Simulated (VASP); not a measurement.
# KCaF3 (Pm-3m) in VASP: settings compared

Aim: see how the results for KCaF3 move with the level of theory and the settings. Levels: BLYP+D3(BJ), LDA, r2SCAN. Tasks: relaxation of cell and atoms.

Program: VASP 6.6.1. These are calculated values, not measurements. Logs are shortened: lines on timing, memory, paths and dates and some standing lists are left out, and cuts for length are marked.

**1. The crystal as given**

The structure is cubic, space group Pm-3m (No. 221). Conventional cell: a = 4.482 Å, b = 4.482 Å, c = 4.482 Å, α = 90.00°, β = 90.00°, γ = 90.00°. K (site symmetry m-3m) has 12 F at 3.17 Å as nearest neighbours. Around Ca (site symmetry m-3m) lie 6 F at 2.24 Å. F (site symmetry 4/mmm) is surrounded by 2 Ca at 2.24 Å.

The cell comes from a database or a generator and needn't be the stable form of this composition.

**2. Relaxation of cell and atoms, BLYP+D3(BJ)**

Contents of INCAR:

```
PREC = Accurate
ENCUT = 600
EDIFF = 1E-7
ISMEAR = 0
SIGMA = 0.01
LREAL = False
LASPH = True
NELM = 60
ALGO = Normal
ISIF = 3
LWAVE = False
LCHARG = False
GGA = B5
ALDAX = 1.0
AGGAX = 1.0
AGGAC = 1.0
ALDAC = 0.0
IVDW = 12
VDW_S6 = 1.0
VDW_S8 = 2.6996
VDW_A1 = 0.4298
VDW_A2 = 4.2359
IBRION = 2
NSW = 50
EDIFFG = -0.005
```

Contents of KPOINTS:

```
Automatic mesh
0
Gamma
  4 4 4
```

Contents of POSCAR:

```
KCaF3
1.0
    4.4817260000      0.0000000000      0.0000000000
    0.0000000000      4.4817260000      0.0000000000
    0.0000000000      0.0000000000      4.4817260000
K Ca F
1 1 3
Direct
    0.5000000000      0.5000000000      0.5000000000
    0.0000000000      0.0000000000      0.0000000000
    0.0000000000      0.5000000000      0.0000000000
    0.0000000000      0.0000000000      0.5000000000
    0.5000000000      0.0000000000      0.0000000000
```

Potentials or basis: VASP PAW PBE potentials, release 64 (K_sv, Ca_sv, F).

Command:

```console
$ cat potpaw_PBE.64/K_sv/POTCAR potpaw_PBE.64/Ca_sv/POTCAR potpaw_PBE.64/F/POTCAR > POTCAR
$ mpirun -np 1 vasp_std > vasp.out
```

OUTCAR:

```text
PREC = Accurate
   ENCUT = 600
   EDIFF = 1E-7
   ISMEAR = 0
   LREAL = False
   LASPH = True
   NELM = 60
   ISIF = 3
   GGA = B5
   IVDW = 12
   IBRION = 2
   NSW = 50
   EDIFFG = -0.005
 IVDW          = 12

 ion  position               nearest neighbor table
   1  0.500  0.500  0.500-
   2  0.000  0.000  0.000-   3 2.24   4 2.24   5 2.24   4 2.24   3 2.24   5 2.24
   3  0.000  0.500  0.000-   2 2.24   2 2.24
   4  0.000  0.000  0.500-   2 2.24   2 2.24
   5  0.500  0.000  0.000-   2 2.24   2 2.24

  LATTYP: Found a simple cubic cell.
 ALAT       =     4.4817260000

  Lattice vectors:

 A1 = (   4.4817260000,   0.0000000000,   0.0000000000)
 A2 = (   0.0000000000,   4.4817260000,   0.0000000000)
 A3 = (   0.0000000000,   0.0000000000,   4.4817260000)

Analysis of symmetry for initial positions (statically):
=====================================================================
 Subroutine PRICEL returns:
 Original cell was already a primitive cell.

 Routine SETGRP: Setting up the symmetry group for a
 simple cubic supercell.

 Subroutine GETGRP returns: Found 48 space group operations
 (whereof 48 operations were pure point group operations)
 out of a pool of 48 trial point group operations.

The static configuration has the point symmetry O_h .

Analysis of symmetry for dynamics (positions and initial velocities):
=====================================================================
 Subroutine PRICEL returns:
 Original cell was already a primitive cell.

 Routine SETGRP: Setting up the symmetry group for a
 simple cubic supercell.

 Subroutine GETGRP returns: Found 48 space group operations
 (whereof 48 operations were pure point group operations)
 out of a pool of 48 trial point group operations.

The dynamic configuration has the point symmetry O_h .

 Subroutine INISYM returns: Found 48 space group operations
 (whereof 48 operations are pure point group operations),
 and found     1 'primitive' translations

----------------------------------------------------------------------------------------

                                     Primitive cell

  volume of cell :      90.0194

  direct lattice vectors                    reciprocal lattice vectors
     4.481726000  0.000000000  0.000000000     0.223128322  0.000000000  0.000000000
     0.000000000  4.481726000  0.000000000     0.000000000  0.223128322  0.000000000
     0.000000000  0.000000000  4.481726000     0.000000000  0.000000000  0.223128322

  length of vectors
     4.481726000  4.481726000  4.481726000     0.223128322  0.223128322  0.223128322

[... 52 lines left out ...]
  0.500000  0.500000  0.500000      1.000000
   k-points           NKPTS =     10   k-points in BZ     NKDIM =     10   number of bands    NBANDS=     24
   number of dos      NEDOS =    301   number of ions     NIONS =      5
   total plane-waves  NPLWV =  46656
   dimension x,y,z NGX =    36 NGY =   36 NGZ =   36
   dimension x,y,z NGXF=    72 NGYF=   72 NGZF=   72
   ions per type =               1   1   3
   NGX,Y,Z   is equivalent  to a cutoff of  13.35, 13.35, 13.35 a.u.
   NGXF,Y,Z  is equivalent  to a cutoff of  26.71, 26.71, 26.71 a.u.
 SYSTEM =  unknown system
   PREC   = accura    normal or accurate (medium, high low for compatibility)
   ISTART =      0    job   : 0-new  1-cont  2-samecut
   ICHARG =      2    charge: 1-file 2-atom 10-const
   ISPIN  =      1    spin polarized calculation?
   LNONCOLLINEAR =      F non collinear calculations
   LSORBIT =      F    spin-orbit coupling
   LASPH  =      T    aspherical Exc in radial PAW
   ENCUT  =  600.0 eV  44.10 Ry    6.64 a.u.   8.95  8.95  8.95*2*pi/ulx,y,z
   NELM   =     60;   NELMIN=  2; NELMDL= -5     # of ELM steps
   EDIFF  = 0.1E-06   stopping-criterion for ELM
   LREAL  =      F    real-space projection
   EDIFFG = -.5E-02   stopping-criterion for IOM
   NSW    =     50    number of steps for IOM
   IBRION =      2    ionic relax: 0-MD 1-quasi-New 2-CG
   NFREE  =      1    steps in history (QN), initial steepest desc. (CG)
   ISIF   =      3    stress and relaxation
   ISYM   =      2    0-nonsym 1-usesym 2-fastsym
   POTIM  = 0.5000    time-step for ionic-motion
   TEBEG  =    0.0;   TEEND  =   0.0 temperature during run
   PSTRESS=    0.0 pullay stress
   NELECT =      40.0000    total number of electrons
   NUPDOWN=      -1.0000    fix difference up-down
   EMIN   =  10.00;   EMAX   =-10.00  energy-range for DOS
   EFERMI =   0.00;   METHOD = LEGACY
   ISMEAR =     0;   SIGMA  =   0.01  broadening in eV -4-tet -1-fermi 0-gaus
   EFERMI_NEDOS =   21; number of points for ismear=-14 and -15
   IALGO  =     38    algorithm
   IMIX   =      4    mixing-type and parameters
     AMIX     =   0.40;   BMIX     =  1.00
     AMIX_MAG =   1.60;   BMIX_MAG =  1.00
  volume/ion in A,a.u.               =      18.00       121.50
  Fermi-wavevector in a.u.,A,eV,Ry     =   1.249250  2.360741 21.233616  1.560627
  Thomas-Fermi vector in A             =   2.383300
   LORBIT       =      0    0 simple, 1 ext, 2 COOP (PROOUT), +10 PAW based schemes
   GGA     = B5    functional components
   LHFCALC =     F    Hartree Fock is set to
   AEXX    =    0.0000 exact exchange contribution
   IVDW    =    12    specifies the selected vdW correction
   LEPSILON=     F    determine dielectric tensor
   LRPA    =     F    only Hartree local field effects (RPA)
 conjugate gradient relaxation of ions
 non-spin polarized calculation
 Gauss-broadening in eV      SIGMA  =   0.01
  energy-cutoff  :      600.00
  volume of cell :       90.02
 maximum number of plane-waves:      3024
 NGX is ok and might be reduce to    36
   NGX = 17   NGY = 17   NGZ = 17

--------------------------------------- Ionic step        1  -------------------------------------------

 number of electron      40.0000007 magnetization

 Free energy of the ion-electron system (eV)
  ---------------------------------------------------
  ext. energy  EPLUGINS =         0.00000000
  ---------------------------------------------------
  free energy    TOTEN  =       -25.10580816 eV

  energy without entropy =      -25.10580816  energy(sigma->0) =      -25.10580816

------------------------ aborting loop because EDIFF is reached ----------------------------------------

 Edisp (eV)   -1.58670

 E8    (eV) :    -1.1791
[... 77 lines left out ...]
--------------------------------------- Ionic step        3  -------------------------------------------

 number of electron      39.9999975 magnetization

 Free energy of the ion-electron system (eV)
  ---------------------------------------------------
  ext. energy  EPLUGINS =         0.00000000
  ---------------------------------------------------
  free energy    TOTEN  =       -25.07061060 eV

  energy without entropy =      -25.07061060  energy(sigma->0) =      -25.07061060

 E-fermi :  -2.2449     XC(G=0):  -8.4117

 val. band max:       -2.3464866802   @ k =   0.5000   0.5000   0.5000
 cond. band min:       3.9973426298   @ k =   0.0000   0.0000   0.0000
 fundamental gap:      6.3438293099
 Fermi energy:        -2.2449477799

 k-point     1 :       0.0000    0.0000    0.0000
  band No.  band energies     occupation
      1     -37.4627      2.00000
      2     -28.8468      2.00000
      3     -21.4370      2.00000
      4     -21.3247      2.00000
      5     -21.3247      2.00000
      6     -18.7305      2.00000
[... 295 lines left out ...]
  FREE ENERGIE OF THE ION-ELECTRON SYSTEM (eV)
  ---------------------------------------------------
  free  energy   TOTEN  =       -26.7070755465 eV

  energy  without entropy=      -26.7070755465  energy(sigma->0) =      -26.70707555

 reached required accuracy - stopping structural energy minimisation
```

OSZICAR:

```text
N       E                     dE             d eps       ncg     rms          rms(c)
DAV:   1     0.423853044882E+03    0.42385E+03   -0.23220E+04   480   0.179E+03
DAV:   2     0.477083947837E+00   -0.42338E+03   -0.41451E+03   592   0.458E+02
DAV:   3    -0.265509428174E+02   -0.27028E+02   -0.26984E+02   592   0.124E+02
[... 29 lines left out ...]
DAV:   5    -0.250706061201E+02   -0.63660E-04   -0.25847E-04   632   0.156E-01    0.307E-02
DAV:   6    -0.250706086510E+02   -0.25309E-05   -0.13120E-04   912   0.888E-02    0.107E-02
DAV:   7    -0.250706100608E+02   -0.14099E-05   -0.39918E-06   600   0.168E-02    0.478E-03
DAV:   8    -0.250706105743E+02   -0.51345E-06   -0.76826E-07   648   0.773E-03    0.478E-04
DAV:   9    -0.250706105979E+02   -0.23670E-07   -0.25594E-08   424   0.140E-03
   3 F= -.26707076E+02 E0= -.26707076E+02  d E =-.145696E-01
```

Run time: 2.2 min. Hardware: 1 thread of Intel Xeon Platinum 8259CL at 2.50GHz (Skylake/Cascade Lake), shared host; peak memory 0.23 GiB.

What came out:

| Quantity | Value |
| --- | --- |
| Free energy | -26.7071 eV |
| Relaxed volume | 17.41 Å³/atom |
| Relaxed cell | a = 4.432 Å, b = 4.432 Å, c = 4.432 Å, α = 90.00°, β = 90.00°, γ = 90.00° |
| Space group after relaxing (to 0.05 Å) | Pm-3m (No. 221) |
| Energy gained by relaxing | 2.9 meV/atom |
| Ionic steps | 3 |
| Pressure after relaxing | 0.0 GPa |
| Band gap on the k mesh | 6.34 eV, indirect (least direct gap 6.49 eV) |
| Dispersion energy per atom | -0.327 eV |

Step by step:
```csv
step,energy change (eV),largest force (eV/Å),pressure (GPa),volume (Å³)
1,0.0000,0.0000,-1.60,90.02
2,-0.0140,0.0000,-0.34,87.70
3,-0.0146,0.0000,0.04,87.06
```

Final structure:
```
K Ca F
1.0
     4.43212    0.00000    0.00000
     0.00000    4.43212    0.00000
     0.00000    0.00000    4.43212
K Ca F
1 1 3
Direct
  0.50000 0.50000 0.50000
  0.00000 0.00000 0.00000
  0.00000 0.50000 0.00000
  0.00000 0.00000 0.50000
  0.50000 0.00000 0.00000
```

Levels at points of the mesh, in eV from the valence-band top:
```tsv
k point	band 17	band 18	band 19	band 20	band 21	band 22	band 23	band 24
(0.00, 0.00, 0.00)	-0.40	-0.15	-0.15	-0.15	6.34	9.03	9.03	9.03
(0.50, 0.00, 0.00)	-0.64	-0.52	-0.22	-0.22	8.41	9.11	9.41	9.86
(0.50, 0.50, 0.00)	-0.58	-0.58	-0.42	-0.01	9.38	9.63	9.63	9.65
(0.50, 0.50, 0.50)	-1.30	0.00	0.00	0.00	9.84	9.84	9.84	10.27
```

Caveat: the PAW data sets were made with another functional, which shifts forces and pressure a little. A k mesh can miss the band edges.

(Continued in part 2 of 2.)
